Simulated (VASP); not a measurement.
# HgPd (P4/mmm) in VASP: electric field gradients with r2SCAN

Aim: the electric field gradients of HgPd with r2SCAN.

Everything below comes from runs of VASP 6.6.1. Logs are shortened: lines on timing, memory, paths and dates and some standing lists are left out, and cuts for length are marked.

### Step 1. The cell of the first run

It takes space group P4/mmm (No. 123, tetragonal). Conventional cell: a = 3.121 Å, b = 3.121 Å, c = 3.849 Å, α = 90.00°, β = 90.00°, γ = 90.00°. Within 3.9 Å of Hg (site symmetry 4/mmm) lie 8 Pd at 2.93 Å and 6 Hg at 3.12 to 3.85 Å. Pd (site symmetry 4/mmm) has 8 Hg at 2.93 Å and 6 Pd at 3.12 to 3.85 Å within 3.9 Å.

### Step 2. Electric field gradients, r2SCAN (18.75 Å³/atom)

Contents of POSCAR:

```
HgPd
1.0
    3.1214344395      0.0000000000      0.0000000000
    0.0000000000      3.1214344395      0.0000000000
    0.0000000000      0.0000000000      3.8488042200
Hg Pd
1 1
Direct
    0.0000000000      0.0000000000      0.0000000000
    0.5000000000      0.5000000000      0.5000000000
```

Contents of INCAR.step1:

```
SYSTEM = HgPd
  ALGO = Normal
  EDIFF = 1E-4
  ENCUT = 520
  GGA = PE
  ISMEAR = -1
  LASPH = .True.
  LCHARG = .False.
  LREAL = .False.
  LWAVE = .True.
  NBANDS = 18
  NELM = 100
  PREC = Accurate
  SIGMA = 0.08
```

Contents of INCAR.step2:

```
SYSTEM = HgPd
  ALGO = Normal
  EDIFF = 1E-8
  ENCUT = 520
  ISIF = 2
  ISMEAR = -1
  ISTART = 1
  LASPH = .True.
  LCHARG = .False.
  LEFG = .True.
  LMIXTAU = .True.
  LREAL = .False.
  LWAVE = .False.
  METAGGA = R2SCAN
  NBANDS = 18
  NELM = 100
  PREC = Accurate
  SIGMA = 0.08
```

Contents of KPOINTS:

```
k-points
0
Gamma
  12 12 10
  0 0 0
```

Potentials or basis: VASP PAW PBE potentials, release 64 (Hg, Pd).

Command:

```sh
> cat potpaw_PBE.64/Hg/POTCAR potpaw_PBE.64/Pd/POTCAR > POTCAR
> cp INCAR.step1 INCAR
> mpirun -np 1 vasp_std > vasp.out
> cp INCAR.step2 INCAR
> mpirun -np 1 vasp_std > vasp.out
```

OUTCAR:

```text
SYSTEM = HgPd
   EDIFF = 1E-8
   ENCUT = 520
   ISIF = 2
   ISMEAR = -1
   ISTART = 1
   LASPH = .True.
   LREAL = .False.
   METAGGA = R2SCAN
   NELM = 100
   PREC = Accurate

 ion  position               nearest neighbor table
   1  0.000  0.000  0.000-   2 2.93   2 2.93   2 2.93   2 2.93   2 2.93   2 2.93   2 2.93   2 2.93

   2  0.500  0.500  0.500-   1 2.93   1 2.93   1 2.93   1 2.93   1 2.93   1 2.93   1 2.93   1 2.93

  LATTYP: Found a simple tetragonal cell.
 ALAT       =     3.1214344395
 C/A-ratio  =     1.2330242056

  Lattice vectors:

 A1 = (   3.1214344395,   0.0000000000,   0.0000000000)
 A2 = (   0.0000000000,   3.1214344395,   0.0000000000)
 A3 = (   0.0000000000,   0.0000000000,   3.8488042200)

Analysis of symmetry for initial positions (statically):
=====================================================================
 Subroutine PRICEL returns:
 Original cell was already a primitive cell.

 Routine SETGRP: Setting up the symmetry group for a
 simple tetragonal supercell.

 Subroutine GETGRP returns: Found 16 space group operations
 (whereof 16 operations were pure point group operations)
 out of a pool of 16 trial point group operations.

The static configuration has the point symmetry D_4h.

Analysis of symmetry for dynamics (positions and initial velocities):
=====================================================================
 Subroutine PRICEL returns:
 Original cell was already a primitive cell.

 Routine SETGRP: Setting up the symmetry group for a
 simple tetragonal supercell.

 Subroutine GETGRP returns: Found 16 space group operations
 (whereof 16 operations were pure point group operations)
 out of a pool of 16 trial point group operations.

The dynamic configuration has the point symmetry D_4h.

 Subroutine INISYM returns: Found 16 space group operations
 (whereof 16 operations are pure point group operations),
 and found     1 'primitive' translations

----------------------------------------------------------------------------------------

                                     Primitive cell

  volume of cell :      37.5003
[... 121 lines left out ...]
  energy-cutoff  :      520.00
  volume of cell :       37.50
 maximum number of plane-waves:      1032
 NGX is ok and might be reduce to    24
   NGX = 11   NGY = 11   NGZ = 15

 number of electron      22.0000001 magnetization

 Free energy of the ion-electron system (eV)
  ---------------------------------------------------
  ext. energy  EPLUGINS =         0.00000000
  ---------------------------------------------------
  free energy    TOTEN  =       -72.66321090 eV

  energy without entropy =      -72.65085905  energy(sigma->0) =      -72.65703498

 E-fermi :   5.6973     XC(G=0): -12.7182

 val. band max:        5.6812239962   @ k =   0.2500   0.2500   0.5000
 cond. band min:       5.7191899714   @ k =   0.3333   0.2500   0.5000
 fundamental gap:      0.0379659752
 Fermi energy:         5.6972758411

 k-point     1 :       0.0000    0.0000    0.0000
  band No.  band energies     occupation
      1      -3.4670      2.00000
      2      -2.8083      2.00000
      3      -2.4447      2.00000
      4      -1.4578      2.00000
      5      -1.4578      2.00000
      6      -1.0868      2.00000
[... 481 lines left out ...]
      5      -1.0281      2.00000
      6       1.4272      2.00000
[... 10 lines left out ...]
     17      17.5567      0.00000
     18      17.9434      0.00000

 [... further k-points ...]

------------------------ aborting loop because EDIFF is reached ----------------------------------------

  FORCE on cell =-STRESS in cart. coord.  units (eV):
  Direction    XX          YY          ZZ          XY          YZ          ZX
  --------------------------------------------------------------------------------------
  -------------------------------------------------------------------------------------
  Total       -1.5091467     -1.5091467     -1.5157742      0.0000000      0.0000000      0.0000000
  in kB      -64.4774382    -64.4774382    -64.7605958      0.0000000      0.0000000      0.0000000
  external PRESSURE =     -64.5718241 kB  Pullay stress =       0.0000000 kB

 VOLUME and BASIS-vectors are now :
 -----------------------------------------------------------------------------
  energy-cutoff  :      520.00
  volume of cell :       37.50
      direct lattice vectors                 reciprocal lattice vectors
     3.121434440  0.000000000  0.000000000     0.320365530  0.000000000  0.000000000
     0.000000000  3.121434440  0.000000000     0.000000000  0.320365530  0.000000000
     0.000000000  0.000000000  3.848804220     0.000000000  0.000000000  0.259820958

 POSITION                                       TOTAL-FORCE (eV/Angst)
 -----------------------------------------------------------------------------------
      0.00000      0.00000      0.00000         0.000000      0.000000      0.000000
      1.56072      1.56072      1.92440         0.000000      0.000000      0.000000
 -----------------------------------------------------------------------------------
    total drift:                                0.000000      0.000000     -0.000000

  FREE ENERGIE OF THE ION-ELECTRON SYSTEM (eV)
  ---------------------------------------------------
  free  energy   TOTEN  =       -72.6632108993 eV

  energy  without entropy=      -72.6508590509  energy(sigma->0) =      -72.65703498

 Electric field gradients (V/A^2)
---------------------------------------------------------------------
 ion       V_xx      V_yy      V_zz      V_xy      V_xz      V_yz
---------------------------------------------------------------------
   1      37.478    37.478   -74.957    -0.000    -0.000     0.000
   2      -7.928    -7.928    15.856     0.000    -0.000    -0.000
---------------------------------------------------------------------

 Electric field gradients after diagonalization (V/A^2)
 (convention: |V_zz| > |V_xx| > |V_yy|)
----------------------------------------------------------------------
 ion       V_xx      V_yy      V_zz     asymmetry (V_yy - V_xx)/ V_zz
----------------------------------------------------------------------
   1      37.478    37.478   -74.957       0.000
   2      -7.928    -7.928    15.856       0.000
----------------------------------------------------------------------

           NMR quadrupolar parameters

 Cq : quadrupolar parameter    Cq=e*Q*V_zz/h
 eta: asymmetry parameters     (V_yy - V_xx)/ V_zz
 Q  : nuclear electric quadrupole moment in mb (millibarn)
----------------------------------------------------------------------
 ion       Cq(MHz)       eta       Q (mb)
----------------------------------------------------------------------
   1      -0.181       0.000       1.000
   2       0.038       0.000       1.000
----------------------------------------------------------------------
```

OUTCAR.step1:

```text
SYSTEM = HgPd
   EDIFF = 1E-4
   ENCUT = 520
   GGA = PE
   ISMEAR = -1
   LASPH = .True.
   LREAL = .False.
[... 726 lines left out ...]
      0.00000      0.00000      0.00000         0.000000      0.000000      0.000000
      1.56072      1.56072      1.92440         0.000000      0.000000      0.000000
 -----------------------------------------------------------------------------------
    total drift:                                0.000000      0.000000     -0.000000

  FREE ENERGIE OF THE ION-ELECTRON SYSTEM (eV)
  ---------------------------------------------------
  free  energy   TOTEN  =        -5.6994737792 eV

  energy  without entropy=       -5.6871616596  energy(sigma->0) =       -5.69331772
```

Run time: 3.9 min. Hardware: 1 thread of Intel Xeon Platinum 8259CL at 2.50GHz (Skylake/Cascade Lake), shared host; peak memory 0.25 GiB.

What came out:

```
Free energy                             : -72.6632 eV
Pressure                                : -6.5 GPa
Band gap on the k mesh                  : zero (bands 11 and 12 overlap by 3.37 eV)
Largest electric field gradient by atom : Hg -75.0; Pd +15.9 V/Å²
```

Electric field gradients, principal values (V/Å²):
```csv
atom,least,middle,greatest (by size)
1 Hg,37.478,37.478,-74.957
2 Pd,-7.928,-7.928,15.856
```

Caveat: the cell stands under tension; without QUAD_EFG the Cq values of the log hold for a quadrupole moment of 1 mb, not for the nuclei; the PAW data sets were made with another functional, which shifts forces and pressure a little; spin-orbit coupling is left out, which moves the levels of the heavy elements.

The gap in the log of VASP goes by the Fermi energy; the results here count the filled bands.